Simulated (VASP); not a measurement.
# MnNiTe2 (P-3m1) in VASP: single point with PBEsol+U

Aim: the single point of MnNiTe2 with PBEsol+U.

Program: VASP 6.6.1. These are calculated values, not measurements. Logs are shortened: lines on timing, memory, paths and dates and some standing lists are left out, and cuts for length are marked.

## (1) The cell of the first run

The structure is trigonal, space group P-3m1 (No. 164). Conventional cell: a = 4.021 Å, b = 4.021 Å, c = 5.766 Å, α = 90.00°, β = 90.00°, γ = 120.00°. Mn (site symmetry -3m) has 6 Te at 2.79 Å and 2 Ni at 2.88 Å within 3.7 Å. Within 3.5 Å of Ni (site symmetry -3m) lie 6 Te at 2.68 Å and 2 Mn at 2.88 Å. Within 3.6 Å of Te (site symmetry 3m) lie 3 Ni at 2.68 Å and 3 Mn at 2.79 Å and 3 Te at 3.55 Å.

## (2) Single point, PBEsol+U, collinear spin, ferrimagnetic start

Input file INCAR:

```
PREC = Accurate ; ENCUT = 520
EDIFF = 1E-7 ; ISMEAR = -1
SIGMA = 0.05 ; LREAL = False
LASPH = True ; NELM = 150
ALGO = Normal ; ISIF = 2
LWAVE = False ; LCHARG = False
ISPIN = 2 ; MAGMOM = 4.67 -0.99 -0.11 -0.11
LORBIT = 11 ; LMAXMIX = 4
LDAU = True ; LDAUTYPE = 2
LDAUL = 2 2 -1 ; LDAUU = 4 6 0
LDAUJ = 0 0 0 ; LDAUPRINT = 1
GGA = PS ; NBANDS = 30
```

Input file KPOINTS:

```
Automatic mesh
0
Gamma
  8 8 6
```

Input file POSCAR:

```
MnNiTe2
1.0
    4.0210773950      0.0000000000      0.0000000000
   -2.0105386975      3.4823551746      0.0000000000
    0.0000000000      0.0000000000      5.7659450000
Mn Ni Te
1 1 2
Direct
    0.0000000000      0.0000000000      0.5000000000
    0.0000000000      0.0000000000      0.0000000000
    0.6666666700      0.3333333300      0.2324120000
    0.3333333300      0.6666666700      0.7675880000
```

Potentials or basis: VASP PAW PBE potentials, release 64 (Mn_pv, Ni, Te).

Started as:

```bash
cat potpaw_PBE.64/Mn_pv/POTCAR potpaw_PBE.64/Ni/POTCAR potpaw_PBE.64/Te/POTCAR > POTCAR
mpirun -np 1 vasp_std > vasp.out
```

OUTCAR:

```text
PREC = Accurate
   ENCUT = 520
   EDIFF = 1E-7
   ISMEAR = -1
   LREAL = False
   LASPH = True
   NELM = 150
   ISIF = 2
   ISPIN = 2
   LORBIT = 11
   GGA = PS

 ion  position               nearest neighbor table
   1  0.000  0.000  0.500-   3 2.79   4 2.79   4 2.79   3 2.79   3 2.79   4 2.79   2 2.88   2 2.88

   2  0.000  0.000  0.000-   3 2.68   4 2.68   4 2.68   3 2.68   3 2.68   4 2.68   1 2.88   1 2.88

   3  0.667  0.333  0.232-   2 2.68   2 2.68   2 2.68   1 2.79   1 2.79   1 2.79   4 3.55   4 3.55
                             4 3.55
   4  0.333  0.667  0.768-   2 2.68   2 2.68   2 2.68   1 2.79   1 2.79   1 2.79   3 3.55   3 3.55
                             3 3.55

  LATTYP: Found a hexagonal cell.
 ALAT       =     4.0210773950
 C/A-ratio  =     1.4339303708

  Lattice vectors:

 A1 = (   4.0210773950,   0.0000000000,   0.0000000000)
 A2 = (  -2.0105386975,   3.4823551746,   0.0000000000)
 A3 = (   0.0000000000,   0.0000000000,   5.7659450000)

Analysis of symmetry for initial positions (statically):
=====================================================================
 Subroutine PRICEL returns:
 Original cell was already a primitive cell.

 Routine SETGRP: Setting up the symmetry group for a
 hexagonal supercell.

 Subroutine GETGRP returns: Found 12 space group operations
 (whereof 12 operations were pure point group operations)
 out of a pool of 24 trial point group operations.

The static configuration has the point symmetry D_3d.

Analysis of symmetry for dynamics (positions and initial velocities):
=====================================================================
 Subroutine PRICEL returns:
 Original cell was already a primitive cell.

 Routine SETGRP: Setting up the symmetry group for a
 hexagonal supercell.

 Subroutine GETGRP returns: Found 12 space group operations
 (whereof 12 operations were pure point group operations)
 out of a pool of 24 trial point group operations.

The dynamic configuration has the point symmetry D_3d.

Analysis of structural, dynamic, and magnetic symmetry:
=====================================================================
 Subroutine PRICEL returns:
 Original cell was already a primitive cell.

 Routine SETGRP: Setting up the symmetry group for a
 hexagonal supercell.

 Subroutine GETGRP returns: Found 12 space group operations
 (whereof 12 operations were pure point group operations)
 out of a pool of 24 trial point group operations.

The overall configuration has the point symmetry D_3d.

 Subroutine INISYM returns: Found 12 space group operations
 (whereof 12 operations are pure point group operations),
 and found     1 'primitive' translations

----------------------------------------------------------------------------------------

                                     Primitive cell

  volume of cell :      80.7395

  direct lattice vectors                    reciprocal lattice vectors
     4.021077395  0.000000000  0.000000000     0.248689568  0.143580989  0.000000000
[... 147 lines left out ...]
  0.0000  0.0991  0.0000 -0.0000 -0.0537
 -0.0000  0.0000  0.0404 -0.0000 -0.0000
 -0.0537 -0.0000 -0.0000  0.0991  0.0000
  0.0000 -0.0537 -0.0000  0.0000  0.0667

 occupancies and eigenvectors

  o =  0.0268  v =  0.0000  0.0000  0.0000  0.0000  0.0000 -0.0000  0.5962  0.0000 -0.0000  0.8029      0.0000  0.0000  0.0000  0.0000  0.0000  0.0000  0.0000  0.0000  0.0000  0.0000
  o =  0.0268  v =  0.0000  0.0000  0.0000  0.0000  0.0000  0.8029  0.0000  0.0000  0.5962  0.0000      0.0000  0.0000  0.0000  0.0000  0.0000  0.0000  0.0000  0.0000  0.0000  0.0000
  o =  0.0404  v =  0.0000  0.0000  0.0000  0.0000  0.0000 -0.0000 -0.0000  1.0000 -0.0000 -0.0000      0.0000  0.0000  0.0000  0.0000  0.0000  0.0000  0.0000  0.0000  0.0000  0.0000
  o =  0.1390  v =  0.0000  0.0000  0.0000  0.0000  0.0000  0.0000 -0.8029 -0.0000 -0.0000  0.5962      0.0000  0.0000  0.0000  0.0000  0.0000  0.0000  0.0000  0.0000  0.0000  0.0000
  o =  0.1390  v =  0.0000  0.0000  0.0000  0.0000  0.0000  0.5962  0.0000  0.0000 -0.8029 -0.0000      0.0000  0.0000  0.0000  0.0000  0.0000  0.0000  0.0000  0.0000  0.0000  0.0000
  o =  0.9186  v =  0.0000  0.0000  1.0000 -0.0000  0.0000  0.0000  0.0000  0.0000  0.0000  0.0000      0.0000  0.0000  0.0000  0.0000  0.0000  0.0000  0.0000  0.0000  0.0000  0.0000
  o =  0.9192  v =  0.0000 -0.6061  0.0000  0.0000 -0.7954  0.0000  0.0000  0.0000  0.0000  0.0000      0.0000  0.0000  0.0000  0.0000  0.0000  0.0000  0.0000  0.0000  0.0000  0.0000
  o =  0.9192  v = -0.7954 -0.0000 -0.0000 -0.6061 -0.0000  0.0000  0.0000  0.0000  0.0000  0.0000      0.0000  0.0000  0.0000  0.0000  0.0000  0.0000  0.0000  0.0000  0.0000  0.0000
  o =  0.9282  v =  0.0000  0.7954  0.0000 -0.0000 -0.6061  0.0000  0.0000  0.0000  0.0000  0.0000      0.0000  0.0000  0.0000  0.0000  0.0000  0.0000  0.0000  0.0000  0.0000  0.0000
  o =  0.9282  v =  0.6061 -0.0000 -0.0000 -0.7954 -0.0000  0.0000  0.0000  0.0000  0.0000  0.0000      0.0000  0.0000  0.0000  0.0000  0.0000  0.0000  0.0000  0.0000  0.0000  0.0000

atom =   2  type =  2  l = 2

 onsite density matrix

spin component  1

  0.7624  0.0000 -0.0000 -0.2377  0.0000
  0.0000  0.6390  0.0000  0.0000 -0.2377
 -0.0000  0.0000  0.9405  0.0000 -0.0000
 -0.2377  0.0000  0.0000  0.6390 -0.0000
  0.0000 -0.2377 -0.0000 -0.0000  0.7624

spin component  2

  0.9633 -0.0000 -0.0000  0.0163 -0.0000
 -0.0000  0.9751 -0.0000 -0.0000  0.0163
 -0.0000 -0.0000  0.9426  0.0000 -0.0000
  0.0163 -0.0000  0.0000  0.9751 -0.0000
 -0.0000  0.0163 -0.0000 -0.0000  0.9633

 occupancies and eigenvectors

  o =  0.4551  v = -0.0000  0.7910  0.0000 -0.0000  0.6118  0.0000  0.0000  0.0000  0.0000  0.0000      0.0000  0.0000  0.0000  0.0000  0.0000  0.0000  0.0000  0.0000  0.0000  0.0000
  o =  0.4551  v =  0.6118  0.0000  0.0000  0.7910  0.0000  0.0000  0.0000  0.0000  0.0000  0.0000      0.0000  0.0000  0.0000  0.0000  0.0000  0.0000  0.0000  0.0000  0.0000  0.0000
  o =  0.9405  v = -0.0000  0.0000 -1.0000  0.0000 -0.0000  0.0000  0.0000  0.0000  0.0000  0.0000      0.0000  0.0000  0.0000  0.0000  0.0000  0.0000  0.0000  0.0000  0.0000  0.0000
  o =  0.9426  v =  0.0000  0.0000  0.0000  0.0000  0.0000 -0.0000  0.0000 -1.0000  0.0000 -0.0000      0.0000  0.0000  0.0000  0.0000  0.0000  0.0000  0.0000  0.0000  0.0000  0.0000
  o =  0.9462  v =  0.0000  0.6118  0.0000 -0.0000 -0.7910  0.0000  0.0000  0.0000  0.0000  0.0000      0.0000  0.0000  0.0000  0.0000  0.0000  0.0000  0.0000  0.0000  0.0000  0.0000
  o =  0.9462  v =  0.7910 -0.0000 -0.0000 -0.6118  0.0000  0.0000  0.0000  0.0000  0.0000  0.0000      0.0000  0.0000  0.0000  0.0000  0.0000  0.0000  0.0000  0.0000  0.0000  0.0000
  o =  0.9518  v =  0.0000  0.0000  0.0000  0.0000  0.0000 -0.0000  0.5742  0.0000  0.0000 -0.8187      0.0000  0.0000  0.0000  0.0000  0.0000  0.0000  0.0000  0.0000  0.0000  0.0000
  o =  0.9518  v =  0.0000  0.0000  0.0000  0.0000  0.0000  0.8187  0.0000  0.0000 -0.5742 -0.0000      0.0000  0.0000  0.0000  0.0000  0.0000  0.0000  0.0000  0.0000  0.0000  0.0000
  o =  0.9866  v =  0.0000  0.0000  0.0000  0.0000  0.0000  0.0000  0.8187 -0.0000  0.0000  0.5742      0.0000  0.0000  0.0000  0.0000  0.0000  0.0000  0.0000  0.0000  0.0000  0.0000
  o =  0.9866  v =  0.0000  0.0000  0.0000  0.0000  0.0000 -0.5742  0.0000 -0.0000 -0.8187  0.0000      0.0000  0.0000  0.0000  0.0000  0.0000  0.0000  0.0000  0.0000  0.0000  0.0000

 number of electron      34.9999991 magnetization       3.0444044

 Free energy of the ion-electron system (eV)
  ---------------------------------------------------
  ext. energy  EPLUGINS =         0.00000000
  ---------------------------------------------------
  free energy    TOTEN  =       -18.37467214 eV

  energy without entropy =      -18.36548400  energy(sigma->0) =      -18.37007807

 E-fermi :   8.7278     XC(G=0): -10.9699

 val. band max:        8.7109269880   @ k =   0.1250   0.1250   0.5000
 cond. band min:       8.7481917872   @ k =   0.5000   0.0000   0.0000
 fundamental gap:      0.0372647992
 Fermi energy:         8.7277669014

 spin component 1

 k-point     1 :       0.0000    0.0000    0.0000
  band No.  band energies     occupation
      1     -42.1133      1.00000
      2     -42.1133      1.00000
      3     -42.0995      1.00000
      4      -5.0050      1.00000
      5      -2.4872      1.00000
      6       1.6523      1.00000
[... 1529 lines left out ...]
     28      18.0821      0.00000
     29      18.6941      0.00000

 [... further k-points ...]

 [bands above 29 left out]

------------------------ aborting loop because EDIFF is reached ----------------------------------------

  FORCE on cell =-STRESS in cart. coord.  units (eV):
  Direction    XX          YY          ZZ          XY          YZ          ZX
  --------------------------------------------------------------------------------------
  -------------------------------------------------------------------------------------
  Total        1.9622239      1.9622239      3.2891878     -0.0000000      0.0000000     -0.0000000
  in kB       38.9379554     38.9379554     65.2699472     -0.0000000      0.0000000     -0.0000000
  external PRESSURE =      47.7152860 kB  Pullay stress =       0.0000000 kB

 VOLUME and BASIS-vectors are now :
 -----------------------------------------------------------------------------
  energy-cutoff  :      520.00
  volume of cell :       80.74
      direct lattice vectors                 reciprocal lattice vectors
     4.021077395  0.000000000  0.000000000     0.248689568  0.143580989  0.000000000
    -2.010538697  3.482355175  0.000000000     0.000000000  0.287161978  0.000000000
     0.000000000  0.000000000  5.765945000     0.000000000  0.000000000  0.173432109

 POSITION                                       TOTAL-FORCE (eV/Angst)
 -----------------------------------------------------------------------------------
      0.00000      0.00000      2.88297        -0.000000      0.000000      0.000000
      0.00000      0.00000      0.00000        -0.000000      0.000000      0.000000
      2.01054      1.16079      1.34007         0.000000     -0.000000     -0.234407
     -0.00000      2.32157      4.42587         0.000000      0.000000      0.234407
 -----------------------------------------------------------------------------------
    total drift:                               -0.000000     -0.000000      0.000000

  FREE ENERGIE OF THE ION-ELECTRON SYSTEM (eV)
  ---------------------------------------------------
  free  energy   TOTEN  =       -18.3746721361 eV

  energy  without entropy=      -18.3654840018  energy(sigma->0) =      -18.37007807

 total charge

# of ion       s       p       d       tot
------------------------------------------
    1        0.256   6.212   4.965  11.433
    2        0.370   0.394   8.533   9.297
    3        1.363   2.051   0.052   3.467
    4        1.363   2.051   0.052   3.467
--------------------------------------------------
tot          3.352  10.710  13.602  27.664

 magnetization (x)

# of ion       s       p       d       tot
------------------------------------------
    1        0.035   0.025   4.232   4.291
    2        0.001   0.006  -1.076  -1.070
    3       -0.005  -0.125   0.003  -0.127
    4       -0.005  -0.125   0.003  -0.127
--------------------------------------------------
tot          0.026  -0.219   3.161   2.968
```

Wall time 5.3 min (1 thread of Intel Xeon Platinum 8259CL at 2.50GHz (Skylake/Cascade Lake), shared host); peak memory 0.36 GiB.

What came out:

- Free energy: -18.3747 eV
- Pressure: 4.8 GPa
- Largest force: 0.234 eV/Å
- Net moment: 3.04 μB per cell
- Site moments: Mn +4.29; Ni -1.07; Te -0.13 μB
- Valence electrons inside the program's atomic spheres: Mn 11.43; Ni 9.30; Te 3.47

Forces on the atoms (eV/Å):
```
Mn   0.000  0.000  0.000
Ni   0.000  0.000  0.000
Te   0.000  0.000 -0.234
Te   0.000  0.000  0.234
```

Eigenvalues of the final occupation matrices:
| site | spin | trace | eigenvalues |
| --- | --- | --- | --- |
| site 1 d | 1 | 4.61 | 0.92 0.92 0.92 0.93 0.93 |
| site 1 d | 2 | 0.37 | 0.03 0.03 0.04 0.14 0.14 |
| site 2 d | 1 | 3.74 | 0.46 0.46 0.94 0.95 0.95 |
| site 2 d | 2 | 4.82 | 0.94 0.95 0.95 0.99 0.99 |

Caveat: the cell stands under pressure; the PAW data sets were made with another functional, which shifts forces and pressure a little; spin-orbit coupling is left out, which moves the levels of the heavy elements; the U is typed as a test and isn't derived for this compound. The state reached can hang on the start; a lower one may exist.
